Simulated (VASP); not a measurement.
# Na2WO4 (Fd-3m) in VASP: single point with PBEsol

Aim: the single point of Na2WO4 with PBEsol.

Program: VASP 6.6.1. These are calculated values, not measurements. Logs are shortened: lines on timing, memory, paths and dates and some standing lists are left out, and cuts for length are marked.

## (1) The cell of the first run

It takes space group Fd-3m (No. 227, cubic). The conventional cell has a = 9.130 Å, b = 9.130 Å, c = 9.130 Å, α = 90.00°, β = 90.00°, γ = 90.00°. Within 3.3 Å of Na (site symmetry -3m) lie 6 O at 2.40 Å and 6 Na at 3.23 Å. Within 2.4 Å of W (site symmetry -43m) lie 4 O at 1.78 Å. O (site symmetry 3m) has 1 W at 1.78 Å and 3 Na at 2.40 Å within 2.4 Å.

## (2) Single point, PBEsol

File INCAR:

```
SYSTEM = Na2WO4
PREC = Accurate
ENCUT = 600
EDIFF = 1E-6
ISMEAR = 0
SIGMA = 0.01
LREAL = .FALSE.
LASPH = .TRUE.
NELM = 120
ALGO = Normal
ISIF = 2
LWAVE = .FALSE.
LCHARG = .FALSE.
GGA = PS
NBANDS = 65
GGA_COMPAT = .FALSE.
```

File KPOINTS:

```
regular mesh
0
G
  4 4 4
  0 0 0
```

File POSCAR:

```
Na2WO4
1.0
    0.0000000000      4.5648700000      4.5648700000
    4.5648700000      0.0000000000      4.5648700000
    4.5648700000      4.5648700000      0.0000000000
Na W O
4 2 8
Direct
    0.1250000000      0.1250000000      0.1250000000
    0.6250000000      0.1250000000      0.1250000000
    0.1250000000      0.6250000000      0.1250000000
    0.1250000000      0.1250000000      0.6250000000
    0.5000000000      0.5000000000      0.5000000000
    0.7500000000      0.7500000000      0.7500000000
    0.3872460000      0.3872460000      0.3872460000
    0.8627540000      0.8627540000      0.4117380000
    0.8627540000      0.4117380000      0.8627540000
    0.4117380000      0.8627540000      0.8627540000
    0.8627540000      0.8627540000      0.8627540000
    0.8382620000      0.3872460000      0.3872460000
    0.3872460000      0.8382620000      0.3872460000
    0.3872460000      0.3872460000      0.8382620000
```

Potentials or basis: VASP PAW PBE potentials, release 64 (Na_pv, W_sv, O).

Command:

```
$ cat potpaw_PBE.64/Na_pv/POTCAR potpaw_PBE.64/W_sv/POTCAR potpaw_PBE.64/O/POTCAR > POTCAR
$ mpirun -np 1 vasp_std > vasp.out
```

OUTCAR:

```text
SYSTEM = Na2WO4
   PREC = Accurate
   ENCUT = 600
   EDIFF = 1E-6
   ISMEAR = 0
   LREAL = .FALSE.
   LASPH = .TRUE.
   NELM = 120
   ISIF = 2
   GGA = PS

 ion  position               nearest neighbor table
   1  0.125  0.125  0.125-
   2  0.625  0.125  0.125-
   3  0.125  0.625  0.125-
   4  0.125  0.125  0.625-
   5  0.500  0.500  0.500-  12 1.78  13 1.78  14 1.78   7 1.78
   6  0.750  0.750  0.750-   8 1.78   9 1.78  10 1.78  11 1.78
   7  0.387  0.387  0.387-   5 1.78
   8  0.863  0.863  0.412-   6 1.78
   9  0.863  0.412  0.863-   6 1.78
  10  0.412  0.863  0.863-   6 1.78
  11  0.863  0.863  0.863-   6 1.78
  12  0.838  0.387  0.387-   5 1.78
  13  0.387  0.838  0.387-   5 1.78
  14  0.387  0.387  0.838-   5 1.78

  LATTYP: Found a face centered cubic cell.
 ALAT       =     9.1297400000

  Lattice vectors:

 A1 = (   0.0000000000,   4.5648700000,   4.5648700000)
 A2 = (   4.5648700000,   0.0000000000,   4.5648700000)
 A3 = (   4.5648700000,   4.5648700000,   0.0000000000)

Analysis of symmetry for initial positions (statically):
=====================================================================
 Subroutine PRICEL returns:
 Original cell was already a primitive cell.

 Routine SETGRP: Setting up the symmetry group for a
 face centered cubic supercell.

 Subroutine GETGRP returns: Found 48 space group operations
 (whereof 24 operations were pure point group operations)
 out of a pool of 48 trial point group operations.

The static configuration has the point symmetry T_d .
 The point group associated with its full space group is O_h .

Analysis of symmetry for dynamics (positions and initial velocities):
=====================================================================
 Subroutine PRICEL returns:
 Original cell was already a primitive cell.

 Routine SETGRP: Setting up the symmetry group for a
 face centered cubic supercell.

 Subroutine GETGRP returns: Found 48 space group operations
 (whereof 24 operations were pure point group operations)
 out of a pool of 48 trial point group operations.

The dynamic configuration has the point symmetry T_d .
 The point group associated with its full space group is O_h .

 Subroutine INISYM returns: Found 48 space group operations
 (whereof 24 operations are pure point group operations),
 and found     1 'primitive' translations

----------------------------------------------------------------------------------------

                                     Primitive cell

  volume of cell :     190.2459

  direct lattice vectors                    reciprocal lattice vectors
     0.000000000  4.564870000  4.564870000    -0.109532144  0.109532144  0.109532144
     4.564870000  0.000000000  4.564870000     0.109532144 -0.109532144  0.109532144
     4.564870000  4.564870000  0.000000000     0.109532144  0.109532144 -0.109532144

  length of vectors
     6.455701064  6.455701064  6.455701064     0.189715239  0.189715239  0.189715239

  position of ions in fractional coordinates (direct lattice)
     0.125000000  0.125000000  0.125000000
     0.625000000  0.125000000  0.125000000
     0.125000000  0.625000000  0.125000000
     0.125000000  0.125000000  0.625000000
     0.500000000  0.500000000  0.500000000
     0.750000000  0.750000000  0.750000000
     0.387246000  0.387246000  0.387246000
     0.862754000  0.862754000  0.411738000
     0.862754000  0.411738000  0.862754000
     0.411738000  0.862754000  0.862754000
     0.862754000  0.862754000  0.862754000
     0.838262000  0.387246000  0.387246000
     0.387246000  0.838262000  0.387246000
     0.387246000  0.387246000  0.838262000

  ion indices of the primitive-cell ions
   primitive index   ion index
                 1           1
                 2           2
                 3           3
                 4           4
                 5           5
                 6           6
                 7           7
                 8           8
                 9           9
                10          10
                11          11
                12          12
                13          13
                14          14

----------------------------------------------------------------------------------------

 KPOINTS: regular mesh

Automatic generation of k-mesh.
 Grid dimensions read from file:
 generate k-points for:    4    4    4

 Generating k-lattice:

  Cartesian coordinates                     Fractional coordinates (reciprocal lattice)
    -0.027383036  0.027383036  0.027383036     0.250000000  0.000000000  0.000000000
     0.027383036 -0.027383036  0.027383036     0.000000000  0.250000000  0.000000000
     0.027383036  0.027383036 -0.027383036     0.000000000  0.000000000  0.250000000

  Length of vectors
     0.047428810  0.047428810  0.047428810

  Shift w.r.t. Gamma in fractional coordinates (k-lattice)
     0.000000000  0.000000000  0.000000000

 Subroutine IBZKPT returns following result:
 ===========================================

 Found      8 irreducible k-points:

 Following reciprocal coordinates:
            Coordinates               Weight
  0.000000  0.000000  0.000000      1.000000
  0.250000  0.000000  0.000000      8.000000
  0.500000  0.000000  0.000000      4.000000
  0.250000  0.250000  0.000000      6.000000
  0.500000  0.250000  0.000000     24.000000
 -0.250000  0.250000  0.000000     12.000000
  0.500000  0.500000  0.000000      3.000000
 -0.250000  0.500000  0.250000      6.000000
   k-points           NKPTS =      8   k-points in BZ     NKDIM =      8   number of bands    NBANDS=     65
   number of dos      NEDOS =    301   number of ions     NIONS =     14
   total plane-waves  NPLWV = 157464
   dimension x,y,z NGX =    54 NGY =   54 NGZ =   54
   dimension x,y,z NGXF=   108 NGYF=  108 NGZF=  108
   ions per type =               4   2   8
   NGX,Y,Z   is equivalent  to a cutoff of  13.91, 13.91, 13.91 a.u.
   NGXF,Y,Z  is equivalent  to a cutoff of  27.81, 27.81, 27.81 a.u.
 SYSTEM =  Na2WO4
   PREC   = accura    normal or accurate (medium, high low for compatibility)
   ISTART =      0    job   : 0-new  1-cont  2-samecut
   ICHARG =      2    charge: 1-file 2-atom 10-const
   ISPIN  =      1    spin polarized calculation?
   LNONCOLLINEAR =      F non collinear calculations
   LSORBIT =      F    spin-orbit coupling
   LASPH  =      T    aspherical Exc in radial PAW
   ENCUT  =  600.0 eV  44.10 Ry    6.64 a.u.  12.89 12.89 12.89*2*pi/ulx,y,z
   NELM   =    120;   NELMIN=  2; NELMDL= -5     # of ELM steps
   EDIFF  = 0.1E-05   stopping-criterion for ELM
   LREAL  =      F    real-space projection
   EDIFFG = 0.1E-04   stopping-criterion for IOM
   NSW    =      0    number of steps for IOM
   IBRION =     -1    ionic relax: 0-MD 1-quasi-New 2-CG
   NFREE  =      0    steps in history (QN), initial steepest desc. (CG)
   ISIF   =      2    stress and relaxation
   ISYM   =      2    0-nonsym 1-usesym 2-fastsym
   POTIM  = 0.5000    time-step for ionic-motion
   TEBEG  =    0.0;   TEEND  =   0.0 temperature during run
   PSTRESS=    0.0 pullay stress
   NELECT =     104.0000    total number of electrons
   NUPDOWN=      -1.0000    fix difference up-down
   EMIN   =  10.00;   EMAX   =-10.00  energy-range for DOS
   EFERMI =   0.00;   METHOD = LEGACY
   ISMEAR =     0;   SIGMA  =   0.01  broadening in eV -4-tet -1-fermi 0-gaus
   EFERMI_NEDOS =   21; number of points for ismear=-14 and -15
   IALGO  =     38    algorithm
   IMIX   =      4    mixing-type and parameters
     AMIX     =   0.40;   BMIX     =  1.00
     AMIX_MAG =   1.60;   BMIX_MAG =  1.00
  volume/ion in A,a.u.               =      13.59        91.70
  Fermi-wavevector in a.u.,A,eV,Ry     =   1.338590  2.529568 24.379229  1.791823
  Thomas-Fermi vector in A             =   2.467048
   LORBIT       =      0    0 simple, 1 ext, 2 COOP (PROOUT), +10 PAW based schemes
   GGA     = PS    functional components
   LHFCALC =     F    Hartree Fock is set to
   AEXX    =    0.0000 exact exchange contribution
   IVDW    =     0    specifies the selected vdW correction
   LEPSILON=     F    determine dielectric tensor
   LRPA    =     F    only Hartree local field effects (RPA)
 non-spin polarized calculation
 Gauss-broadening in eV      SIGMA  =   0.01
  energy-cutoff  :      600.00
  volume of cell :      190.25
 maximum number of plane-waves:      6375
 NGX is ok and might be reduce to    54
   NGX = 25   NGY = 25   NGZ = 25

 number of electron     103.9999999 magnetization

 Free energy of the ion-electron system (eV)
  ---------------------------------------------------
  ext. energy  EPLUGINS =         0.00000000
  ---------------------------------------------------
  free energy    TOTEN  =      -104.73002157 eV

  energy without entropy =     -104.73002157  energy(sigma->0) =     -104.73002157

 E-fermi :   0.4698     XC(G=0):  -9.8323

 val. band max:        0.3624856376   @ k =   0.0000   0.0000   0.0000
 cond. band min:       5.3218992360   @ k =   0.0000   0.0000   0.0000
 fundamental gap:      4.9594135984
 Fermi energy:         0.4698351029

 k-point     1 :       0.0000    0.0000    0.0000
  band No.  band energies     occupation
      1     -72.5242      2.00000
      2     -72.5238      2.00000
      3     -36.9960      2.00000
      4     -36.9960      2.00000
      5     -36.9960      2.00000
      6     -36.9894      2.00000
[... 56 lines left out ...]
     63       8.3811      0.00000
     64       9.9909      0.00000

 k-point     2 :       0.2500    0.0000    0.0000
  band No.  band energies     occupation
      1     -72.5242      2.00000
      2     -72.5239      2.00000
      3     -36.9965      2.00000
      4     -36.9965      2.00000
      5     -36.9960      2.00000
      6     -36.9894      2.00000
[... 56 lines left out ...]
     63       8.3230      0.00000
     64       9.4476      0.00000

 k-point     3 :       0.5000    0.0000    0.0000
  band No.  band energies     occupation
      1     -72.5241      2.00000
      2     -72.5239      2.00000
      3     -36.9968      2.00000
      4     -36.9968      2.00000
      5     -36.9960      2.00000
      6     -36.9895      2.00000
[... 56 lines left out ...]
     63       8.2643      0.00000
     64       8.2643      0.00000

 k-point     4 :       0.2500    0.2500    0.0000
  band No.  band energies     occupation
      1     -72.5242      2.00000
      2     -72.5239      2.00000
      3     -36.9969      2.00000
      4     -36.9969      2.00000
      5     -36.9951      2.00000
      6     -36.9904      2.00000
[... 56 lines left out ...]
     63       8.2617      0.00000
     64       9.8688      0.00000

 k-point     5 :       0.5000    0.2500    0.0000
  band No.  band energies     occupation
      1     -72.5241      2.00000
      2     -72.5240      2.00000
      3     -36.9976      2.00000
      4     -36.9973      2.00000
      5     -36.9944      2.00000
      6     -36.9911      2.00000
[... 56 lines left out ...]
     63       8.2132      0.00000
     64       8.9800      0.00000

 k-point     6 :      -0.2500    0.2500    0.0000
  band No.  band energies     occupation
      1     -72.5241      2.00000
      2     -72.5239      2.00000
      3     -36.9975      2.00000
      4     -36.9969      2.00000
      5     -36.9950      2.00000
      6     -36.9904      2.00000
[... 56 lines left out ...]
     63       8.2752      0.00000
     64       9.2517      0.00000

 k-point     7 :       0.5000    0.5000    0.0000
  band No.  band energies     occupation
      1     -72.5240      2.00000
      2     -72.5240      2.00000
      3     -36.9977      2.00000
      4     -36.9977      2.00000
      5     -36.9927      2.00000
      6     -36.9927      2.00000
[... 56 lines left out ...]
     63       8.1612      0.00000
     64       8.1612      0.00000

 k-point     8 :      -0.2500    0.5000    0.2500
  band No.  band energies     occupation
      1     -72.5240      2.00000
      2     -72.5240      2.00000
      3     -36.9977      2.00000
      4     -36.9977      2.00000
      5     -36.9927      2.00000
      6     -36.9927      2.00000
[... 56 lines left out ...]
     63       8.8210      0.00000
     64       8.8210      0.00000
 [bands above 64 left out]

------------------------ aborting loop because EDIFF is reached ----------------------------------------

  FORCE on cell =-STRESS in cart. coord.  units (eV):
  Direction    XX          YY          ZZ          XY          YZ          ZX
  --------------------------------------------------------------------------------------
  -------------------------------------------------------------------------------------
  Total        2.4372695      2.4372695      2.4372695      0.0000000      0.0000000     -0.0000000
  in kB       20.5257431     20.5257431     20.5257431      0.0000000      0.0000000     -0.0000000
  external PRESSURE =      20.5257431 kB  Pullay stress =       0.0000000 kB

 VOLUME and BASIS-vectors are now :
 -----------------------------------------------------------------------------
  energy-cutoff  :      600.00
  volume of cell :      190.25
      direct lattice vectors                 reciprocal lattice vectors
     0.000000000  4.564870000  4.564870000    -0.109532144  0.109532144  0.109532144
     4.564870000  0.000000000  4.564870000     0.109532144 -0.109532144  0.109532144
     4.564870000  4.564870000  0.000000000     0.109532144  0.109532144 -0.109532144

 POSITION                                       TOTAL-FORCE (eV/Angst)
 -----------------------------------------------------------------------------------
      1.14122      1.14122      1.14122        -0.000000      0.000000     -0.000000
      1.14122      3.42365      3.42365        -0.000000      0.000000     -0.000000
      3.42365      1.14122      3.42365        -0.000000      0.000000     -0.000000
      3.42365      3.42365      1.14122        -0.000000      0.000000     -0.000000
      4.56487      4.56487      4.56487        -0.000000      0.000000     -0.000000
      6.84731      6.84731      6.84731        -0.000000      0.000000     -0.000000
      3.53546      3.53546      3.53546        -0.387144     -0.387144     -0.387144
      5.81789      5.81789      7.87672        -0.387144     -0.387144      0.387144
      5.81789      7.87672      5.81789        -0.387144      0.387144     -0.387144
      7.87672      5.81789      5.81789         0.387144     -0.387144     -0.387144
      7.87672      7.87672      7.87672         0.387144      0.387144      0.387144
      3.53546      5.59428      5.59428        -0.387144      0.387144      0.387144
      5.59428      3.53546      5.59428         0.387144     -0.387144      0.387144
      5.59428      5.59428      3.53546         0.387144      0.387144     -0.387144
 -----------------------------------------------------------------------------------
    total drift:                                0.000000      0.000000     -0.000000

  FREE ENERGIE OF THE ION-ELECTRON SYSTEM (eV)
  ---------------------------------------------------
  free  energy   TOTEN  =      -104.7300215669 eV

  energy  without entropy=     -104.7300215669  energy(sigma->0) =     -104.73002157
```

Wall time 3.4 min (1 thread of AMD EPYC 7R13 (Zen 3), shared host); peak memory 0.41 GiB.

Results:

| Item | Value |
| --- | --- |
| Free energy | -104.7300 eV |
| Pressure | 2.1 GPa |
| Largest force | 0.671 eV/Å |
| Band gap on the k mesh | 4.96 eV |

Forces on the atoms (eV/Å):
```
Na   0.000  0.000  0.000
Na   0.000  0.000  0.000
Na   0.000  0.000  0.000
Na   0.000  0.000  0.000
W    0.000  0.000  0.000
W    0.000  0.000  0.000
O   -0.387 -0.387 -0.387
O   -0.387 -0.387  0.387
O   -0.387  0.387 -0.387
O    0.387 -0.387 -0.387
O    0.387  0.387  0.387
O   -0.387  0.387  0.387
O    0.387 -0.387  0.387
O    0.387  0.387 -0.387
```

Caveat: the PAW data sets were made with another functional, which shifts forces and pressure a little; spin-orbit coupling is left out, which moves the levels of the heavy elements.
